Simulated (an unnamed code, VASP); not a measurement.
# Cross-check of VN between VASP and the unnamed code, part 2 of 2

Aim: how closely do two programs agree when they are given the same cell, functional and k mesh? The cell is taken from a series of VASP runs on this material, whose earlier steps may have relaxed, scaled or displaced it; both programs get it as it stands.

VASP 6.6.1 and the unnamed code.

So far: Set-up; the unnamed code: relaxation of cell and atoms, PBEsol; VASP: relaxation of cell and atoms, PBEsol.

## Step 3: VASP: relaxation of cell and atoms, PBEsol (continued)

Level of this step: PBEsol, spin-polarised from a ferromagnetic start (one magnetic atom a cell); plane waves and PAW (V_sv, N) (VASP).

Numbers of over 12 decimals in the logs are rounded to 6 here.

Parts of OUTCAR (step 3):

```text
ion  position               nearest neighbor table
   1  0.500  0.500  0.500-   2 2.04   2 2.04   2 2.04   2 2.04   2 2.04   2 2.04
   2  0.000  0.000  0.000-   1 2.04   1 2.04   1 2.04   1 2.04   1 2.04   1 2.04

  LATTYP: Found a face centered cubic cell.
 ALAT       =     4.0757986636

 Subroutine GETGRP returns: Found 48 space group operations
 (whereof 48 operations were pure point group operations)

The static configuration has the point symmetry O_h .

 Found    256 irreducible k-points:

   k-points           NKPTS =    256   k-points in BZ     NKDIM =    256   number of bands    NBANDS=     18

   dimension x,y,z NGX =    24 NGY =   24 NGZ =   24
   dimension x,y,z NGXF=    48 NGYF=   48 NGZF=   48

   ENCUT  =  520.0 eV  38.22 Ry    6.18 a.u.   5.36  5.36  5.36*2*pi/ulx,y,z

   NELECT =      18.0000    total number of electrons

 k-points in reciprocal lattice and weights: Automatic mesh
   0.00000000  0.00000000  0.00000000       0.000
   0.05000000  0.00000000  0.00000000       0.001
   0.10000000  0.00000000  0.00000000       0.001
   0.15000000  0.00000000  0.00000000       0.001
   0.20000000  0.00000000  0.00000000       0.001
   0.25000000  0.00000000  0.00000000       0.001
   0.30000000  0.00000000  0.00000000       0.001
   0.35000000  0.00000000  0.00000000       0.001
   0.40000000  0.00000000  0.00000000       0.001
[...]
-0.30000000  0.50000000  0.20000000       0.002
  -0.25000000  0.50000000  0.25000000       0.001

 average (electrostatic) potential at core
       1 -69.0264       2 -57.7128

 E-fermi :  12.3517

 spin component 1
 k-point     1 :       0.0000    0.0000    0.0000
  band No.  band energies     occupation
    ...
      9      10.7174      1.00000
     10      10.7174      1.00000
     11      10.7174      1.00000
     12      11.8250      1.00000
     13      11.8250      1.00000
     14      18.6885      0.00000
     15      26.3194      0.00000
     16      32.5904      0.00000
     17      32.5904      0.00000
     18      32.5904      0.00000

 k-point     2 :       0.0500    0.0000    0.0000
  band No.  band energies     occupation
    ...
      9      10.8242      1.00000
     10      10.8242      1.00000
     11      11.0226      1.00000
     12      12.1603      1.00000
     13      12.1603      1.00000
     14      18.8232      0.00000
     15      26.3237      0.00000
     16      32.5302      0.00000
     17      32.5302      0.00000
     18      32.5585      0.00000

 k-point     3 :       0.1000    0.0000    0.0000
  band No.  band energies     occupation
    ...
      7       9.0675      1.00000
      8       9.0675      1.00000
      9      10.9920      1.00000
     10      10.9920      1.00000
     11      11.4077      1.00000
     12      12.8718      0.00000
     13      12.8718      0.00000
     14      19.1887      0.00000
     15      26.2896      0.00000
     16      32.3219      0.00000
    ...

 k-point     4 :       0.1500    0.0000    0.0000
  band No.  band energies     occupation
    ...
      7       8.4168      1.00000
      8       8.4168      1.00000
      9      11.2131      1.00000
     10      11.2131      1.00000
     11      11.7347      1.00000
     12      13.6891      0.00000
     13      13.6891      0.00000
     14      19.6824      0.00000
     15      26.1290      0.00000
     16      31.8991      0.00000
    ...

 k-point     5 :       0.2000    0.0000    0.0000
  band No.  band energies     occupation
    ...
      7       7.8141      1.00000
      8       7.8141      1.00000
      9      11.4913      1.00000
     10      11.4913      1.00000
     11      12.0378      1.00000
     12      14.5202      0.00000
     13      14.5202      0.00000
     14      20.1549      0.00000
     15      25.8499      0.00000
     16      31.2267      0.00000
    ...

 k-point     6 :       0.2500    0.0000    0.0000
  band No.  band energies     occupation
    ...
      6       6.0496      1.00000
      7       7.2830      1.00000
      8       7.2830      1.00000
      9      11.8120      1.00000
     10      11.8120      1.00000
     11      12.3540      0.47462
     12      15.3192      0.00000
     13      15.3192      0.00000
     14      20.4167      0.00000
     15      25.6282      0.00000
    ...

  Total       -0.0017927     -0.0017927     -0.0017927      0.0000000     -0.0000000      0.0000000
  in kB       -0.1696846     -0.1696846     -0.1696846      0.0000000     -0.0000000      0.0000000
  external PRESSURE =      -0.1696846 kB  Pullay stress =       0.0000000 kB

  energy-cutoff  :      520.00
  volume of cell :       16.93
      direct lattice vectors                 reciprocal lattice vectors
     0.000000000  2.037899332  2.037899332    -0.245350686  0.245350686  0.245350686
     2.037899332  0.000000000  2.037899332     0.245350686 -0.245350686  0.245350686
     2.037899332  2.037899332  0.000000000     0.245350686  0.245350686 -0.245350686

 POSITION                                       TOTAL-FORCE (eV/Angst)
 -----------------------------------------------------------------------------------
      2.03790      2.03790      2.03790         0.000000      0.000000      0.000000
      0.00000      0.00000      0.00000        -0.000000      0.000000      0.000000
 -----------------------------------------------------------------------------------
    total drift:                                0.000000     -0.000000      0.000000

  FREE ENERGIE OF THE ION-ELECTRON SYSTEM (eV)
  ---------------------------------------------------
  free  energy   TOTEN  =       -20.5629271242 eV

  energy  without entropy=      -20.5610006739  energy(sigma->0) =      -20.56196390

 reached required accuracy - stopping structural energy minimisation

 total charge
# of ion       s       p       d       tot
------------------------------------------
    1        2.251   6.304   3.207  11.761
    2        1.241   2.521   0.000   3.761
--------------------------------------------------
tot          3.492   8.824   3.207  15.523

 magnetization (x)
# of ion       s       p       d       tot
------------------------------------------
    1        0.000   0.000   0.000   0.000
    2       -0.000  -0.000   0.000  -0.000
--------------------------------------------------
tot          0.000  -0.000   0.000   0.000

[... 6 further parts left out ...]
```

The moments of VASP's start collapse, so its state is non-magnetic.

## Step 4: Differences

Known differences besides the potentials themselves: both relaxations stop at a tolerance, which leaves soft axes loose, and VASP keeps its plane-wave basis; the cutoff is 420 eV in the unnamed code and 520 eV in VASP; the unnamed code makes its cores anew for this functional, VASP keeps those of its PBE data sets; the unnamed code adds a Pulay correction to the stress that steers its cell, VASP none. Total energies have different zeros and are not compared.

Compared:

```
                                         quantity  unnamed  VASP  difference
                                      volume (Å³)   16.89  16.93     -0.21 %
edge a after relaxation, in the typed setting (Å)   2.880  2.882     -0.07 %
```

The walks stopped with -0.01 GPa left in the unnamed code and -0.02 GPa in VASP; each walk ends within a tolerance, so the volume difference is uncertain by about these residues over the bulk modulus, most in soft cells.

## Step 5: What came out

| Item | Value |
| --- | --- |
| difference in volume (relaxation of cell and atoms, PBEsol) | -0.21 % |

In words: The difference in volume is -0.21 % (relaxation of cell and atoms, PBEsol), within the 1.2 % picked in this series as the mark of a large difference, as far as the stopping tolerances let one tell. How closely two codes agree says nothing of how well the functional describes the real material.

Wall times of the underlying runs (cell relaxation, PBEsol, spin-polarised, VN, 2 atoms, k-mesh 20×20×20), on shared hosts:

| program | cutoff | hardware | wall time |
| --- | --- | --- | --- |
| VASP | 520 eV | 4 MPI ranks of AMD EPYC 7R43 (Zen 3) | not given |
| unnamed code | 420 eV | 4 threads of Arm Neoverse N1 | 14 s |

[Lines on the potential files, build, host, timing and source positions are cut from VASP's logs without a mark.]

[Logs are printed without paths, hosts, clocks, repeated set-up lines and the standing remarks that a program may print on its own settings, such as how far it seeks lower states.]

[Hosts, paths, dates, database ids (printed as entryN), source tags and the programs' standing remarks are cut or masked in the printed files.]
